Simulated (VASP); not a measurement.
# VSe (P6_3/mmc) in VASP: further runs, part 2 of 2

VASP 6.6.1. The steps go on from the part before.

**3. Single point, HSE06, collinear spin, antiferromagnetic start**

POSCAR reads:

```
VSe
1.0
    3.5819995000      0.0000000000      0.0000000000
   -1.7909997500      3.1021025600      0.0000000000
    0.0000000000      0.0000000000      5.9920013300
V Se
2 2
Direct
    0.0000000000      0.0000000000      0.0000000000
    0.0000000000      0.0000000000      0.5000000000
    0.3333333333      0.6666666667      0.2500000000
    0.6666666667      0.3333333333      0.7500000000
```

INCAR.step1 reads:

```
ALGO     = Normal         # electronic algorithm
EDIFF    = 1E-5           # SCF threshold, eV
ENCUT    = 450            # plane-wave cutoff, eV
GGA      = PE             # functional
ISIF     = 2              # what is computed and relaxed
ISMEAR   = 0              # smearing method
ISPIN    = 2              # spin polarisation
LASPH    = T              # aspherical terms in the spheres
LMAXMIX  = 4              # l up to which the mixer works
LORBIT   = 11             # projections on sites
LREAL    = F              # projectors in reciprocal space
LWAVE    = T              # write WAVECAR
MAGMOM   = 2 -2 0 0       # initial moments
NBANDS   = 31             # bands
NELM     = 150            # most SCF steps
PREC     = Accurate       # precision mode
SIGMA    = 0.05           # smearing width, eV
```

INCAR.step2 reads:

```
ALGO     = Normal         # electronic algorithm
EDIFF    = 1E-6           # SCF threshold, eV
ENCUT    = 450            # plane-wave cutoff, eV
GGA      = PE             # functional
HFSCREEN = 0.2            # screening, 1/A
ISIF     = 2              # what is computed and relaxed
ISMEAR   = 0              # smearing method
ISPIN    = 2              # spin polarisation
ISTART   = 1            
LASPH    = T              # aspherical terms in the spheres
LCHARG   = T              # write CHGCAR
LELF     = T              # ELF
LHFCALC  = T              # exact exchange
LMAXMIX  = 4              # l up to which the mixer works
LORBIT   = 11             # projections on sites
LREAL    = F              # projectors in reciprocal space
LVHAR    = T            
LWAVE    = F              # write WAVECAR
MAGMOM   = 2 -2 0 0       # initial moments
NBANDS   = 31             # bands
NELM     = 150            # most SCF steps
PREC     = Accurate       # precision mode
PRECFOCK = Fast         
SIGMA    = 0.05           # smearing width, eV
```

KPOINTS reads:

```
k-points
0
Gamma
  5 5 3
```

Potentials or basis: VASP PAW PBE potentials, release 64 (V_sv, Se).

Started as:

```console
$ cat potpaw_PBE.64/V_sv/POTCAR potpaw_PBE.64/Se/POTCAR > POTCAR
$ cp INCAR.step1 INCAR
$ mpirun -np 1 vasp_std > vasp.out
$ cp INCAR.step2 INCAR
$ mpirun -np 1 vasp_std > vasp.out
```

OUTCAR:

```text
EDIFF = 1E-6
   ENCUT = 450
   GGA = PE
   HFSCREEN = 0.2
   ISIF = 2
   ISMEAR = 0
   ISPIN = 2
   ISTART = 1
   LASPH = T
   LHFCALC = T
   LORBIT = 11
   LREAL = F
   NELM = 150
   PREC = Accurate
   PRECFOCK = Fast

 ion  position               nearest neighbor table
   1  0.000  0.000  0.000-   3 2.55   4 2.55   4 2.55   3 2.55   4 2.55   3 2.55
   2  0.000  0.000  0.500-   3 2.55   4 2.55   4 2.55   3 2.55   4 2.55   3 2.55
   3  0.333  0.667  0.250-   1 2.55   2 2.55   1 2.55   2 2.55   1 2.55   2 2.55
[... 910 lines left out ...]
      direct lattice vectors                 reciprocal lattice vectors
     3.581999500  0.000000000  0.000000000     0.279173685  0.161181002  0.000000000
    -1.790999750  3.102102560  0.000000000     0.000000000  0.322362005  0.000000000
     0.000000000  0.000000000  5.992001330     0.000000000  0.000000000  0.166889149

 POSITION                                       TOTAL-FORCE (eV/Angst)
 -----------------------------------------------------------------------------------
      0.00000      0.00000      0.00000        -0.000000      0.000000      0.000000
      0.00000      0.00000      2.99600        -0.000000      0.000000      0.000000
     -0.00000      2.06807      1.49800         0.000000      0.000000     -0.000000
      1.79100      1.03403      4.49400         0.000000     -0.000000      0.000000
 -----------------------------------------------------------------------------------
    total drift:                               -0.000000     -0.000000      0.000000

  FREE ENERGIE OF THE ION-ELECTRON SYSTEM (eV)
  ---------------------------------------------------
  free  energy   TOTEN  =       -35.9354511061 eV

  energy  without entropy=      -35.9354511061  energy(sigma->0) =      -35.93545111

 total charge

# of ion       s       p       d       tot
------------------------------------------
    1        2.183   6.152   3.160  11.494
    2        2.183   6.152   3.160  11.494
    3        1.436   2.616   0.048   4.101
    4        1.436   2.616   0.048   4.101
--------------------------------------------------
tot          7.238  17.536   6.415  31.189

 magnetization (x)

# of ion       s       p       d       tot
------------------------------------------
    1        0.026   0.020   2.479   2.525
    2       -0.026  -0.020  -2.479  -2.525
    3        0.000   0.000   0.000   0.000
    4        0.000   0.000   0.000   0.000
--------------------------------------------------
tot          0.000   0.000  -0.000  -0.000
```

OSZICAR.step1:

```text
N       E                     dE             d eps       ncg     rms          rms(c)
DAV:   1     0.379396843237E+03    0.37940E+03   -0.18591E+04  1296   0.113E+03
DAV:   2    -0.102438458702E+02   -0.38964E+03   -0.37543E+03  1310   0.371E+02
DAV:   3    -0.283956918181E+02   -0.18152E+02   -0.17839E+02  1492   0.839E+01
DAV:   4    -0.286320663250E+02   -0.23637E+00   -0.23621E+00  1326   0.988E+00
DAV:   5    -0.286341289382E+02   -0.20626E-02   -0.20620E-02  1510   0.993E-01    0.229E+01
DAV:   6    -0.271077995233E+02    0.15263E+01   -0.14358E+01  1301   0.311E+01    0.948E+00
DAV:   7    -0.268290567984E+02    0.27874E+00   -0.33193E+00  1291   0.165E+01    0.626E+00
DAV:   8    -0.268404716626E+02   -0.11415E-01   -0.70066E-01  1525   0.323E+00    0.216E+00
DAV:   9    -0.268767154995E+02   -0.36244E-01   -0.14341E-01  1535   0.139E+00    0.727E-01
DAV:  10    -0.268839994924E+02   -0.72840E-02   -0.29041E-02  1415   0.858E-01    0.455E-01
DAV:  11    -0.268852963409E+02   -0.12968E-02   -0.66637E-03  1469   0.313E-01    0.168E-01
DAV:  12    -0.268854306343E+02   -0.13429E-03   -0.10950E-03  1450   0.176E-01    0.745E-02
DAV:  13    -0.268854545480E+02   -0.23914E-04   -0.78261E-05  1373   0.594E-02    0.416E-02
DAV:  14    -0.268854664099E+02   -0.11862E-04   -0.56911E-05  1100   0.379E-02    0.123E-02
DAV:  15    -0.268854662956E+02    0.11429E-06   -0.35673E-06   753   0.152E-02
   1 F= -.26885466E+02 E0= -.26884030E+02  d E =-.287229E-02  mag=     0.0000
```

Wall time 36 min (1 thread of AMD EPYC 9R45 (Zen 5), shared host); peak memory 0.29 GiB.

What came out:

```
Free energy                                           : -35.9355 eV
Pressure                                              : 14.5 GPa
Band gap on the k mesh                                : 1.94 eV, indirect (least direct gap 2.12 eV)
Net moment                                            : 0.00 μB per cell
Site moments                                          : V +2.52, -2.52; Se +0.00 μB
Valence electrons inside the program's atomic spheres : V 11.49; Se 4.10
```

Levels at points of the mesh, in eV from the valence-band top:
Spin up:
| k point | band 16 | band 17 | band 18 | band 19 | band 20 | band 21 | band 22 | band 23 |
| --- | --- | --- | --- | --- | --- | --- | --- | --- |
| (0.00, 0.00, 0.00) | -1.52 | -1.08 | -0.87 | -0.87 | 2.01 | 2.01 | 4.10 | 4.10 |
Spin down:
| k point | band 15 | band 16 | band 17 | band 18 | band 19 | band 20 | band 21 | band 22 | band 23 | band 24 |
| --- | --- | --- | --- | --- | --- | --- | --- | --- | --- | --- |
| (0.00, 0.00, 0.00) | -1.52 | -1.52 | -1.08 | -0.87 | -0.87 | 2.01 | 2.01 | 4.10 | 4.10 | 4.74 |

Caveat: the PAW data sets were made with another functional, which shifts forces and pressure a little; an odd mesh through Γ misses points on the zone boundary, where band edges often lie.
